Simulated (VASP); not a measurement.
# What goes wrong when the gap of SrB6 is computed with a bad input

Some runs for the gap of SrB6 get a fault in the input on purpose. Which of them show, and how? The starting structure is a measured crystal structure from the Crystallography Open Database. Cell and atoms stay as given unless a step says otherwise.

Method: Kohn-Sham DFT with plane waves and PAW; LDA, in VASP 6.6.1.

The database entry behind the starting cell differs from later determinations by our own check (about 0.2 % short, old inner coordinate), so it need not match the best structure at ambient conditions.

**1. Starting point**

It takes space group Pm-3m (No. 221, cubic). Conventional cell: a = 4.190 Å, b = 4.190 Å, c = 4.190 Å, α = 90.00°, β = 90.00°, γ = 90.00°. Nearest to Sr lie 24 B at 3.09 Å. Nearest to B lie 6 B at 1.73 to 2.46 Å and 4 Sr at 3.09 Å. Farther neighbours are not listed.

**2. Reference bands**

Contents of INCAR:

```
SYSTEM = SrB6
PREC = Accurate
ENCUT = 370
EDIFF = 1E-06
NELM = 100
ISMEAR = 0
SIGMA = 0.03
LREAL = .FALSE.
ALGO = Normal
GGA = CA
NBANDS = 32
LORBIT = 11
LWAVE = .FALSE.
LCHARG = .FALSE.
KPAR = 4
```

Contents of POSCAR:

```
SrB6
1.0
    4.1900000000      0.0000000000      0.0000000000
    0.0000000000      4.1900000000      0.0000000000
    0.0000000000      0.0000000000      4.1900000000
Sr B
1 6
Direct
    0.0000000000      0.0000000000      0.0000000000
    0.5000000000      0.7930000000      0.5000000000
    0.5000000000      0.2070000000      0.5000000000
    0.7930000000      0.5000000000      0.5000000000
    0.2070000000      0.5000000000      0.5000000000
    0.5000000000      0.5000000000      0.7930000000
    0.5000000000      0.5000000000      0.2070000000
```

Contents of KPOINTS:

```
Automatic mesh
0
Gamma
6 6 6
0 0 0
```

Contents of KPOINTS_OPT:

```
Line mode
8
Line-mode
Reciprocal
  0.00000000   0.00000000   0.00000000 GAMMA
  0.00000000   0.50000000   0.00000000 X

  0.00000000   0.50000000   0.00000000 X
  0.50000000   0.50000000   0.00000000 M

  0.50000000   0.50000000   0.00000000 M
  0.00000000   0.00000000   0.00000000 GAMMA

  0.00000000   0.00000000   0.00000000 GAMMA
  0.50000000   0.50000000   0.50000000 R

  0.50000000   0.50000000   0.50000000 R
  0.00000000   0.50000000   0.00000000 X

  0.50000000   0.50000000   0.00000000 M
  0.50000000   0.50000000   0.50000000 R
```

The projector-augmented-wave data sets are Sr_sv and B (LDA family, release 64).

Command:

```sh
$ mpirun -np 4 vasp_std
```

Log:

```text
[banner, memory and clock lines left out]
running    4 mpi-ranks, on    1 nodes
 distrk:  each k-point on    1 cores,    4 groups
 distr:  one band on    1 cores,    1 groups

 POSCAR found type information on POSCAR SrB
 POSCAR found :  2 types and       7 ions
 LDA part: xc-table for (Slater(with rela. corr.)+CA(PZ))
 , standard interpolation
 POSCAR, INCAR and KPOINTS ok, starting setup
 FFT: planning ... GRIDC
 FFT: planning ... GRID_SOFT
 FFT: planning ... GRID
 WAVECAR not read
 entering main loop
       N       E                     dE             d eps       ncg     rms          rms(c)
DAV:   1     0.459663904234E+02    0.45966E+02   -0.10407E+04  1280   0.627E+02
DAV:   2    -0.519544778618E+02   -0.97921E+02   -0.93100E+02  1600   0.159E+02
DAV:   3    -0.553584519176E+02   -0.34040E+01   -0.33812E+01  1880   0.236E+01
DAV:   4    -0.554166647821E+02   -0.58213E-01   -0.58166E-01  1736   0.263E+00
DAV:   5    -0.554174793290E+02   -0.81455E-03   -0.81449E-03  1832   0.237E-01    0.132E+01
DAV:   6    -0.506894567720E+02    0.47280E+01   -0.32256E+00  1480   0.881E+00    0.104E+01
DAV:   7    -0.498502852179E+02    0.83917E+00   -0.22542E+00  1640   0.702E+00    0.694E+00
DAV:   8    -0.498894619009E+02   -0.39177E-01   -0.57020E-01  1456   0.312E+00    0.125E+00
DAV:   9    -0.498430478278E+02    0.46414E-01   -0.17307E-01  1432   0.182E+00    0.100E+00
DAV:  10    -0.498382669070E+02    0.47809E-02   -0.19715E-02  1464   0.521E-01    0.377E-01
DAV:  11    -0.498381424557E+02    0.12445E-03   -0.55023E-04  1568   0.103E-01    0.182E-01
DAV:  12    -0.498380519234E+02    0.90532E-04   -0.51177E-04  1496   0.915E-02    0.927E-02
DAV:  13    -0.498380203689E+02    0.31555E-04   -0.10665E-04  1448   0.422E-02    0.389E-02
DAV:  14    -0.498380206459E+02   -0.27707E-06   -0.36801E-06  1528   0.778E-03
   1 F= -.49838021E+02 E0= -.49837910E+02  d E =-.220695E-03
 Start KPOINTS_OPT (optional k-point list driver)
k-point batch [1-20\48]
       N       E                     dE             ncg
DAV:   1    -0.109954835627E+04   -0.11319E+05     1280
DAV:   2    -0.296117821494E+04   -0.18616E+04     1616
DAV:   3    -0.302672930913E+04   -0.65551E+02     1848
DAV:   4    -0.302775117092E+04   -0.10219E+01     1760
DAV:   5    -0.302776388560E+04   -0.12715E-01     1752
DAV:   6    -0.302776425015E+04   -0.36455E-03     1688
DAV:   7    -0.302776426247E+04   -0.12327E-04     1384
DAV:   8    -0.302776426287E+04   -0.39663E-06     1112
[...]
k-point batch [41-48\48]
       N       E                     dE             ncg
DAV:   1     0.867603309911E+04   -0.69198E+04      512
DAV:   2     0.790947121932E+04   -0.76656E+03      656
DAV:   3     0.788136619273E+04   -0.28105E+02      736
DAV:   4     0.788090908142E+04   -0.45711E+00      632
DAV:   5     0.788090531437E+04   -0.37671E-02      688
DAV:   6     0.788090522435E+04   -0.90019E-04      624
DAV:   7     0.788090522107E+04   -0.32781E-05      552
DAV:   8     0.788090522095E+04   -0.12068E-06      360
```

The job ended after 11 s (4 MPI ranks of Intel Xeon Platinum 8488C (Sapphire Rapids), shared host; peak memory 0.63 GiB).

Lines that name or quote the potential files are left out of all logs, and their timing lines are given in words.

OUTCAR, selected parts (step 2):

```text
ion  position               nearest neighbor table
   1  0.000  0.000  0.000-   2 3.09   3 3.09   4 3.09   5 3.09   6 3.09   7 3.09   2 3.09   3 3.09
                             4 3.09   5 3.09   4 3.09   5 3.09   6 3.09   7 3.09   4 3.09   5 3.09
   2  0.500  0.793  0.500-   3 1.73   4 1.74   5 1.74   6 1.74   7 1.74   1 3.09   1 3.09   1 3.09
                             1 3.09
   3  0.500  0.207  0.500-   2 1.73   4 1.74   5 1.74   6 1.74   7 1.74   1 3.09   1 3.09   1 3.09
                             1 3.09
   4  0.793  0.500  0.500-   5 1.73   3 1.74   2 1.74   6 1.74   7 1.74   1 3.09   1 3.09   1 3.09
                             1 3.09
   5  0.207  0.500  0.500-   4 1.73   3 1.74   2 1.74   6 1.74   7 1.74   1 3.09   1 3.09   1 3.09
                             1 3.09
   6  0.500  0.500  0.793-   7 1.73   3 1.74   4 1.74   5 1.74   2 1.74   1 3.09   1 3.09   1 3.09
                             1 3.09
   7  0.500  0.500  0.207-   6 1.73   3 1.74   4 1.74   5 1.74   2 1.74   1 3.09   1 3.09   1 3.09
                             1 3.09

  LATTYP: Found a simple cubic cell.
 ALAT       =     4.1900000000

 Subroutine GETGRP returns: Found 48 space group operations
 (whereof 48 operations were pure point group operations)

The static configuration has the point symmetry O_h .

 Found     20 irreducible k-points:

   k-points           NKPTS =     20   k-points in BZ     NKDIM =     20   number of bands    NBANDS=     32

   dimension x,y,z NGX =    28 NGY =   28 NGZ =   28
   dimension x,y,z NGXF=    56 NGYF=   56 NGZF=   56

   ENCUT  =  370.0 eV  27.19 Ry    5.21 a.u.   6.57  6.57  6.57*2*pi/ulx,y,z

   NELECT =      28.0000    total number of electrons

 k-points in reciprocal lattice and weights: Automatic mesh
   0.00000000  0.00000000  0.00000000       0.005
   0.16666667  0.00000000  0.00000000       0.028
   0.33333333  0.00000000  0.00000000       0.028
   0.50000000  0.00000000  0.00000000       0.014
   0.16666667  0.16666667  0.00000000       0.056
   0.33333333  0.16666667  0.00000000       0.111
   0.50000000  0.16666667  0.00000000       0.056
   0.33333333  0.33333333  0.00000000       0.056
   0.50000000  0.33333333  0.00000000       0.056
[...]
0.50000000  0.50000000  0.33333333       0.028
   0.50000000  0.50000000  0.50000000       0.005

 average (electrostatic) potential at core
       1 -35.9694       2 -32.0443       3 -32.0443       4 -32.0443       5 -32.0443
       6 -32.0443       7 -32.0443

 E-fermi :   4.2804

 k-point     1 :       0.0000    0.0000    0.0000
  band No.  band energies     occupation
    ...
     10      -0.5571      2.00000
     11      -0.5571      2.00000
     12       3.8990      2.00000
     13       3.8990      2.00000
     14       3.8990      2.00000
     15       7.3341      0.00000
     16       7.3341      0.00000
     17       7.3341      0.00000
     18       8.3706      0.00000
     19       8.3706      0.00000
    ...

 k-point     2 :       0.1667    0.0000    0.0000
  band No.  band energies     occupation
    ...
     10      -0.4581      2.00000
     11       0.4662      2.00000
     12       3.3378      2.00000
     13       3.3378      2.00000
     14       3.9795      2.00000
     15       6.0247      0.00000
     16       7.9521      0.00000
     17       7.9521      0.00000
     18       8.6461      0.00000
     19       9.9178      0.00000
    ...

 k-point     3 :       0.3333    0.0000    0.0000
  band No.  band energies     occupation
    ...
     10      -0.2317      2.00000
     11       2.0298      2.00000
     12       2.5515      2.00000
     13       2.5515      2.00000
     14       4.1560      2.00000
     15       4.7870      0.00000
     16       8.1285      0.00000
     17       8.1285      0.00000
     18       8.9283      0.00000
     19       9.6885      0.00000
    ...

  Total       -2.0681160     -2.0681160     -2.0681160     -0.0000000     -0.0000000      0.0000000
  in kB      -45.0446702    -45.0446702    -45.0446702     -0.0000000     -0.0000000      0.0000000
  external PRESSURE =     -45.0446702 kB  Pullay stress =       0.0000000 kB

  energy-cutoff  :      370.00
  volume of cell :       73.56
      direct lattice vectors                 reciprocal lattice vectors
     4.190000000  0.000000000  0.000000000     0.238663484  0.000000000  0.000000000
     0.000000000  4.190000000  0.000000000     0.000000000  0.238663484  0.000000000
     0.000000000  0.000000000  4.190000000     0.000000000  0.000000000  0.238663484

 POSITION                                       TOTAL-FORCE (eV/Angst)
 -----------------------------------------------------------------------------------
      0.00000      0.00000      0.00000         0.000000      0.000000     -0.000000
      2.09500      3.32267      2.09500         0.000000      0.756053     -0.000000
      2.09500      0.86733      2.09500        -0.000000     -0.756053     -0.000000
      3.32267      2.09500      2.09500         0.756053      0.000000     -0.000000
      0.86733      2.09500      2.09500        -0.756053      0.000000     -0.000000
      2.09500      2.09500      3.32267        -0.000000      0.000000      0.756053
      2.09500      2.09500      0.86733         0.000000      0.000000     -0.756053
 -----------------------------------------------------------------------------------
    total drift:                               -0.000000      0.000000      0.000000

  FREE ENERGIE OF THE ION-ELECTRON SYSTEM (eV)
  ---------------------------------------------------
  free  energy   TOTEN  =       -49.8380206459 eV

  energy  without entropy=      -49.8377999511  energy(sigma->0) =      -49.83791030

 total charge
# of ion       s       p       d       tot
------------------------------------------
    1        1.997   5.766   0.220   7.984
    2        0.689   1.371   0.000   2.061
    3        0.689   1.371   0.000   2.061
    4        0.689   1.371   0.000   2.061
    5        0.689   1.371   0.000   2.061
    6        0.689   1.371   0.000   2.061
    7        0.689   1.371   0.000   2.061
--------------------------------------------------
tot          6.133  13.994   0.220  20.348

[... 3 further parts left out ...]
```

At this level the cell is under a tension of 4.5 GPa, so at these settings it is away from equilibrium.

The reference gap is 0.051 eV.

**3. Bands with a fixed density without a density file**

A slip made on purpose: a fixed density without a density file. Against step 2 the input has ICHARG = 11 (also changed: NELM).

Changes to INCAR since step 2:

```diff
@@ -4,3 +4,3 @@
 EDIFF = 1E-06
-NELM = 100
+NELM = 60
 ISMEAR = 0
@@ -15 +15,2 @@
 KPAR = 4
+ICHARG = 11
```

POSCAR is that of step 2.

KPOINTS is that of step 2.

KPOINTS_OPT is that of step 2.

Command:

```sh
$ mpirun -np 4 vasp_std
```

Log:

```text
[banner, memory and clock lines left out]
running    4 mpi-ranks, on    1 nodes
[...]
LDA part: xc-table for (Slater(with rela. corr.)+CA(PZ))
 , standard interpolation
 POSCAR, INCAR and KPOINTS ok, starting setup
[...]
WARNING: CHGCAR is incomplete
|                                                                             |
|     EEEEEEE  RRRRRR   RRRRRR   OOOOOOO  RRRRRR      ###     ###     ###     |
|     E        R     R  R     R  O     O  R     R     ###     ###     ###     |
|     E        R     R  R     R  O     O  R     R     ###     ###     ###     |
|     EEEEE    RRRRRR   RRRRRR   O     O  RRRRRR       #       #       #      |
|     E        R   R    R   R    O     O  R   R                               |
|     E        R    R   R    R   O     O  R    R      ###     ###     ###     |
|     EEEEEEE  R     R  R     R  OOOOOOO  R     R     ###     ###     ###     |
|                                                                             |
|     ERROR: charge density could not be read from file CHGCAR for            |
|     ICHARG>10                                                               |
|                                                                             |
|       ---->  I REFUSE TO CONTINUE WITH THIS SICK JOB ... BYE!!! <----       |
|                                                                             |

1
1
1
1
```

It took 5.8 s on 4 MPI ranks.

VASP stopped with this message: “ERROR: charge density could not be read from file CHGCAR for ICHARG>10”.

**4. Bands with no empty bands**

A slip made on purpose: no empty bands. Against step 2 the input has NBANDS = 14 and no band path (also changed: NELM).

Changes to INCAR since step 3:

```diff
@@ -10,3 +10,3 @@
 GGA = CA
-NBANDS = 32
+NBANDS = 14
 LORBIT = 11
@@ -15,2 +15 @@
 KPAR = 4
-ICHARG = 11
```

POSCAR is that of step 3.

KPOINTS is that of step 3.

Command:

```sh
$ mpirun -np 4 vasp_std
```

Log:

```text
[... set-up lines as in an earlier step ...]
 entering main loop
       N       E                     dE             d eps       ncg     rms          rms(c)
DAV:   1     0.109745143279E+03    0.10975E+03   -0.11474E+04   560   0.142E+03
DAV:   2    -0.498795937767E+02   -0.15962E+03   -0.15962E+03   794   0.282E+02
DAV:   3    -0.551900832471E+02   -0.53105E+01   -0.53105E+01   686   0.583E+01
DAV:   4    -0.554098634522E+02   -0.21978E+00   -0.21978E+00   812   0.968E+00
[...]
DAV:  13    -0.498379556185E+02    0.49285E-07   -0.76120E-05   876   0.666E-02    0.109E-02
DAV:  14    -0.498379543620E+02    0.12566E-05   -0.11122E-05   590   0.227E-02    0.338E-03
DAV:  15    -0.498379544914E+02   -0.12941E-06   -0.99149E-07   286   0.826E-03
 -----------------------------------------------------------------------------
|                                                                             |
|           W    W    AA    RRRRR   N    N  II  N    N   GGGG   !!!           |
|           W    W   A  A   R    R  NN   N  II  NN   N  G    G  !!!           |
|           W    W  A    A  R    R  N N  N  II  N N  N  G       !!!           |
|           W WW W  AAAAAA  RRRRR   N  N N  II  N  N N  G  GGG   !            |
|           WW  WW  A    A  R   R   N   NN  II  N   NN  G    G                |
|           W    W  A    A  R    R  N    N  II  N    N   GGGG   !!!           |
|                                                                             |
|     Your highest band is occupied at some k-points! Unless you are          |
|     performing a calculation for an insulator or semiconductor, without     |
|     unoccupied bands, you have included TOO FEW BANDS!! Please increase     |
|     the parameter NBANDS in file INCAR to ensure that the highest band      |
|     is unoccupied at all k-points. It is always recommended to include      |
|     a few unoccupied bands to accelerate the convergence of                 |
|     molecular-dynamics runs (even for insulators or semiconductors),        |
|     since the presence of unoccupied bands improves wavefunction            |
|     prediction and helps to suppress 'band-crossings'.                      |
|                                                                             |
 -----------------------------------------------------------------------------

   1 F= -.49837954E+02 E0= -.49837954E+02  d E =-.337011E-27
```

Elapsed: 5.8 s, on 4 MPI ranks; peak memory 0.5 GiB.

From OUTCAR (step 4):

```text
  Total       -2.0663235     -2.0663235     -2.0663235      0.0000000      0.0000000      0.0000000
  in kB      -45.0056276    -45.0056276    -45.0056276      0.0000000      0.0000000      0.0000000
  external PRESSURE =     -45.0056276 kB  Pullay stress =       0.0000000 kB

 POSITION                                       TOTAL-FORCE (eV/Angst)
 -----------------------------------------------------------------------------------
      0.00000      0.00000      0.00000        -0.000000      0.000000      0.000000
      2.09500      3.32267      2.09500        -0.000000      0.748295      0.000000
      2.09500      0.86733      2.09500        -0.000000     -0.748295      0.000000
      3.32267      2.09500      2.09500         0.748295      0.000000      0.000000
      0.86733      2.09500      2.09500        -0.748295     -0.000000      0.000000
      2.09500      2.09500      3.32267        -0.000000      0.000000      0.748295
      2.09500      2.09500      0.86733        -0.000000     -0.000000     -0.748295
 -----------------------------------------------------------------------------------
    total drift:                                0.000000      0.000000      0.000000

  FREE ENERGIE OF THE ION-ELECTRON SYSTEM (eV)
  ---------------------------------------------------
  free  energy   TOTEN  =       -49.8379544914 eV

  energy  without entropy=      -49.8379544914  energy(sigma->0) =      -49.83795449

[... 1 part as in an earlier step ...]

[... 2 further parts left out ...]
[key lines of the parts left out:]
E-fermi :   4.4787
```

The run converges, yet it holds no empty band, so no gap can be read from it.

[end of part 1 of 2]

[Lines on the potential files, build, host, timing and source positions are cut from VASP's logs without a mark.]

[Logs are printed without paths, hosts, clocks, repeated set-up lines and the standing remarks that a program may print on its own settings, such as how far it seeks lower states.]

[Hosts, paths, dates, database ids (printed as entryN), source tags and the programs' standing remarks are cut or masked in the printed files.]
